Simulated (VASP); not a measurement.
# YSc (P-6m2) in VASP: a series of runs

Runs on YSc. Level: PBEsol. Tasks: single point.

Program: VASP 6.6.1. These are calculated values, not measurements. Logs are shortened: lines on timing, memory, paths and dates and some standing lists are left out, and cuts for length are marked.

## Step 1: The cell of the first run

It takes space group P-6m2 (No. 187, hexagonal). Conventional cell: a = 3.520 Å, b = 3.520 Å, c = 5.404 Å, α = 90.00°, β = 90.00°, γ = 120.00°. Within 4.4 Å of Y (site symmetry -6m2) lie 6 Sc at 3.38 Å and 6 Y at 3.52 Å. Within 4.4 Å of Sc (site symmetry -6m2) lie 6 Y at 3.38 Å and 6 Sc at 3.52 Å.

## Step 2: Single point, PBEsol

INCAR reads:

```
SYSTEM = YSc
ALGO = Normal ; EDIFF = 1E-7
ENCUT = 520 ; GGA = PS
ISIF = 2 ; ISMEAR = -1
LASPH = .True. ; LCHARG = .False.
LREAL = .False. ; LWAVE = .False.
NBANDS = 18 ; NELM = 60
PREC = Accurate ; SIGMA = 0.1
```

KPOINTS reads:

```
k-points
0
Gamma
  9 9 6
  0 0 0
```

POSCAR reads:

```
YSc
1.0
    3.5201660000      0.0000000000      0.0000000000
   -1.7600830000      3.0485530000      0.0000000000
    0.0000000000      0.0000000000      5.4041160000
Y Sc
1 1
Direct
    0.0000000000      0.0000000000      0.0000000000
    0.3333333333      0.6666666667      0.5000000000
```

Potentials or basis: VASP PAW PBE potentials, release 64 (Y_sv, Sc_sv).

Launch:

```
cat potpaw_PBE.64/Y_sv/POTCAR potpaw_PBE.64/Sc_sv/POTCAR > POTCAR
mpirun -np 1 vasp_std > vasp.out
```

OUTCAR:

```text
SYSTEM = YSc
   EDIFF = 1E-7
   ENCUT = 520
   GGA = PS
   ISIF = 2
   ISMEAR = -1
   LASPH = .True.
   LREAL = .False.
   NELM = 60
   PREC = Accurate

 ion  position               nearest neighbor table
   1  0.000  0.000  0.000-   2 3.38   2 3.38   2 3.38   2 3.38   2 3.38   2 3.38
   2  0.333  0.667  0.500-   1 3.38   1 3.38   1 3.38   1 3.38   1 3.38   1 3.38

  LATTYP: Found a hexagonal cell.
 ALAT       =     3.5201660000
 C/A-ratio  =     1.5351878292

  Lattice vectors:

 A1 = (   3.5201660000,   0.0000000000,   0.0000000000)
 A2 = (  -1.7600830000,   3.0485530000,   0.0000000000)
 A3 = (   0.0000000000,   0.0000000000,   5.4041160000)

Analysis of symmetry for initial positions (statically):
=====================================================================
 Subroutine PRICEL returns:
 Original cell was already a primitive cell.

 Routine SETGRP: Setting up the symmetry group for a
 hexagonal supercell.

 Subroutine GETGRP returns: Found 12 space group operations
 (whereof 12 operations were pure point group operations)
 out of a pool of 24 trial point group operations.

The static configuration has the point symmetry D_3h.

Analysis of symmetry for dynamics (positions and initial velocities):
=====================================================================
 Subroutine PRICEL returns:
 Original cell was already a primitive cell.

 Routine SETGRP: Setting up the symmetry group for a
 hexagonal supercell.

 Subroutine GETGRP returns: Found 12 space group operations
 (whereof 12 operations were pure point group operations)
 out of a pool of 24 trial point group operations.

The dynamic configuration has the point symmetry D_3h.

 Subroutine INISYM returns: Found 12 space group operations
 (whereof 12 operations are pure point group operations),
 and found     1 'primitive' translations

----------------------------------------------------------------------------------------

                                     Primitive cell

  volume of cell :      57.9938

  direct lattice vectors                    reciprocal lattice vectors
     3.520166000  0.000000000  0.000000000     0.284077512  0.164012238  0.000000000
    -1.760083000  3.048553000  0.000000000     0.000000000  0.328024476  0.000000000
     0.000000000  0.000000000  5.404116000     0.000000000  0.000000000  0.185044140

  length of vectors
     3.520166000  3.520165843  5.404116000     0.328024461  0.328024476  0.185044140

  position of ions in fractional coordinates (direct lattice)
[... 78 lines left out ...]
   NELM   =     60;   NELMIN=  2; NELMDL= -5     # of ELM steps
   EDIFF  = 0.1E-06   stopping-criterion for ELM
   LREAL  =      F    real-space projection
   EDIFFG = 0.1E-05   stopping-criterion for IOM
   NSW    =      0    number of steps for IOM
   IBRION =     -1    ionic relax: 0-MD 1-quasi-New 2-CG
   NFREE  =      0    steps in history (QN), initial steepest desc. (CG)
   ISIF   =      2    stress and relaxation
   ISYM   =      2    0-nonsym 1-usesym 2-fastsym
   POTIM  = 0.5000    time-step for ionic-motion
   TEBEG  =    0.0;   TEEND  =   0.0 temperature during run
   PSTRESS=    0.0 pullay stress
   NELECT =      22.0000    total number of electrons
   NUPDOWN=      -1.0000    fix difference up-down
   EMIN   =  10.00;   EMAX   =-10.00  energy-range for DOS
   EFERMI =   0.00;   METHOD = LEGACY
   ISMEAR =    -1;   SIGMA  =   0.10  broadening in eV -4-tet -1-fermi 0-gaus
   EFERMI_NEDOS =   21; number of points for ismear=-14 and -15
   IALGO  =     38    algorithm
   IMIX   =      4    mixing-type and parameters
     AMIX     =   0.40;   BMIX     =  1.00
     AMIX_MAG =   1.60;   BMIX_MAG =  1.00
  volume/ion in A,a.u.               =      29.00       195.68
  Fermi-wavevector in a.u.,A,eV,Ry     =   1.185101  2.239515 19.108884  1.404463
  Thomas-Fermi vector in A             =   2.321301
   LORBIT       =      0    0 simple, 1 ext, 2 COOP (PROOUT), +10 PAW based schemes
   GGA     = PS    functional components
   LHFCALC =     F    Hartree Fock is set to
   AEXX    =    0.0000 exact exchange contribution
   IVDW    =     0    specifies the selected vdW correction
   LEPSILON=     F    determine dielectric tensor
   LRPA    =     F    only Hartree local field effects (RPA)
 non-spin polarized calculation
  energy-cutoff  :      520.00
  volume of cell :       57.99
 maximum number of plane-waves:      1604
 NGX is ok and might be reduce to    28
   NGX = 13   NGY = 13   NGZ = 21

 number of electron      22.0000002 magnetization

 Free energy of the ion-electron system (eV)
  ---------------------------------------------------
  ext. energy  EPLUGINS =         0.00000000
  ---------------------------------------------------
  free energy    TOTEN  =       -13.37197387 eV

  energy without entropy =      -13.24940722  energy(sigma->0) =      -13.31069055

 E-fermi :   3.1258     XC(G=0):  -9.6935

 val. band max:        3.0871956992   @ k =   0.3333   0.1111   0.1667
 cond. band min:       3.1405265190   @ k =   0.2222   0.2222   0.3333
 fundamental gap:      0.0533308199
 Fermi energy:         3.1258491623

 k-point     1 :       0.0000    0.0000    0.0000
  band No.  band energies     occupation
      1     -46.3700      2.00000
      2     -39.2019      2.00000
      3     -25.1069      2.00000
      4     -24.9929      2.00000
      5     -24.9929      2.00000
      6     -19.2472      2.00000
[... 481 lines left out ...]
      5     -25.0784      2.00000
      6     -19.3279      2.00000
[... 10 lines left out ...]
     17       6.8041      0.00000
     18       7.0866      0.00000

 [... further k-points ...]

------------------------ aborting loop because EDIFF is reached ----------------------------------------

  FORCE on cell =-STRESS in cart. coord.  units (eV):
  Direction    XX          YY          ZZ          XY          YZ          ZX
  --------------------------------------------------------------------------------------
  -------------------------------------------------------------------------------------
  Total       -0.9452660     -0.9452659     -0.7073925     -0.0000000      0.0000000      0.0000000
  in kB      -26.1145824    -26.1145793    -19.5429218     -0.0000000      0.0000000      0.0000000
  external PRESSURE =     -23.9240279 kB  Pullay stress =       0.0000000 kB

 VOLUME and BASIS-vectors are now :
 -----------------------------------------------------------------------------
  energy-cutoff  :      520.00
  volume of cell :       57.99
      direct lattice vectors                 reciprocal lattice vectors
     3.520166000  0.000000000  0.000000000     0.284077512  0.164012238  0.000000000
    -1.760083000  3.048553000  0.000000000     0.000000000  0.328024476  0.000000000
     0.000000000  0.000000000  5.404116000     0.000000000  0.000000000  0.185044140

 POSITION                                       TOTAL-FORCE (eV/Angst)
 -----------------------------------------------------------------------------------
      0.00000      0.00000      0.00000        -0.000000     -0.000000      0.000000
     -0.00000      2.03237      2.70206         0.000000      0.000000      0.000000
 -----------------------------------------------------------------------------------
    total drift:                                0.000000      0.000000     -0.000000

  FREE ENERGIE OF THE ION-ELECTRON SYSTEM (eV)
  ---------------------------------------------------
  free  energy   TOTEN  =       -13.3719738725 eV

  energy  without entropy=      -13.2494072212  energy(sigma->0) =      -13.31069055
```

OSZICAR:

```text
N       E                     dE             d eps       ncg     rms          rms(c)
DAV:   1     0.211374718007E+03    0.21137E+03   -0.11288E+04  1728   0.123E+03
DAV:   2    -0.323768075779E+01   -0.21461E+03   -0.21167E+03  1736   0.382E+02
DAV:   3    -0.140710910859E+02   -0.10833E+02   -0.10589E+02  2628   0.857E+01
DAV:   4    -0.146114129996E+02   -0.54032E+00   -0.53661E+00  2862   0.168E+01
DAV:   5    -0.146216152393E+02   -0.10202E-01   -0.10198E-01  2614   0.188E+00    0.295E+01
DAV:   6    -0.136808543322E+02    0.94076E+00   -0.74706E+00  2600   0.171E+01    0.104E+01
DAV:   7    -0.136136400234E+02    0.67214E-01   -0.60051E+00  2658   0.819E+00    0.127E+01
DAV:   8    -0.133787817228E+02    0.23486E+00   -0.16960E+00  2638   0.752E+00    0.189E+00
DAV:   9    -0.133835534543E+02   -0.47717E-02   -0.18126E-01  2494   0.385E+00    0.715E-01
DAV:  10    -0.133720257266E+02    0.11528E-01   -0.82513E-02  2542   0.173E+00    0.163E-01
DAV:  11    -0.133719863301E+02    0.39396E-04   -0.20729E-03  2818   0.246E-01    0.442E-02
DAV:  12    -0.133719744761E+02    0.11854E-04   -0.18721E-04  2636   0.663E-02    0.226E-02
DAV:  13    -0.133719745349E+02   -0.58742E-07   -0.38931E-05  2762   0.389E-02    0.601E-03
DAV:  14    -0.133719741122E+02    0.42263E-06   -0.58144E-06  2606   0.158E-02    0.422E-03
DAV:  15    -0.133719739342E+02    0.17804E-06   -0.22371E-07  1968   0.411E-03    0.143E-03
DAV:  16    -0.133719738725E+02    0.61700E-07   -0.42269E-08  1140   0.182E-03
   1 F= -.13371974E+02 E0= -.13310691E+02  d E =-.122567E+00
```

stdout:

```text
POSCAR found type information on POSCAR Y Sc
 POSCAR found :  2 types and       2 ions
 scaLAPACK will be used
 -----------------------------------------------------------------------------
|                                                                             |
|                                                                             |
|     You enforced a specific xc type in the INCAR file but a different       |
|     I HOPE YOU KNOW WHAT YOU ARE DOING!                                     |
|                                                                             |
 -----------------------------------------------------------------------------

 LDA part: xc-table for (Slater+PW92), standard interpolation
 POSCAR, INCAR and KPOINTS ok, starting setup
 FFT: planning ... GRIDC
 FFT: planning ... GRID_SOFT
 FFT: planning ... GRID
 WAVECAR not read
 entering main loop
```

Wall time 70 s (1 thread of Intel Xeon 8259CL, shared host); peak memory 0.23 GiB.

What came out:

| Property | Result |
| --- | --- |
| Free energy | -13.3720 eV |
| Pressure | -2.4 GPa |
| Band gap on the k mesh | zero (bands 11 and 12 overlap by 1.44 eV) |

Levels at points of the mesh, in eV from the Fermi level:
```csv
k point,band 7,band 8,band 9,band 10,band 11,band 12,band 13,band 14,band 15,band 16
"(0.00, 0.00, 0.00)",-22.09,-22.09,-4.87,-1.73,0.89,1.48,1.48,1.90,2.13,2.13
"(0.00, 0.00, 0.50)",-22.09,-22.09,-3.43,-3.27,0.91,1.07,1.35,1.35,1.51,1.51
```

Caveat: the PAW data sets were made with another functional, which shifts forces and pressure a little.

[end of part 1 of 2]
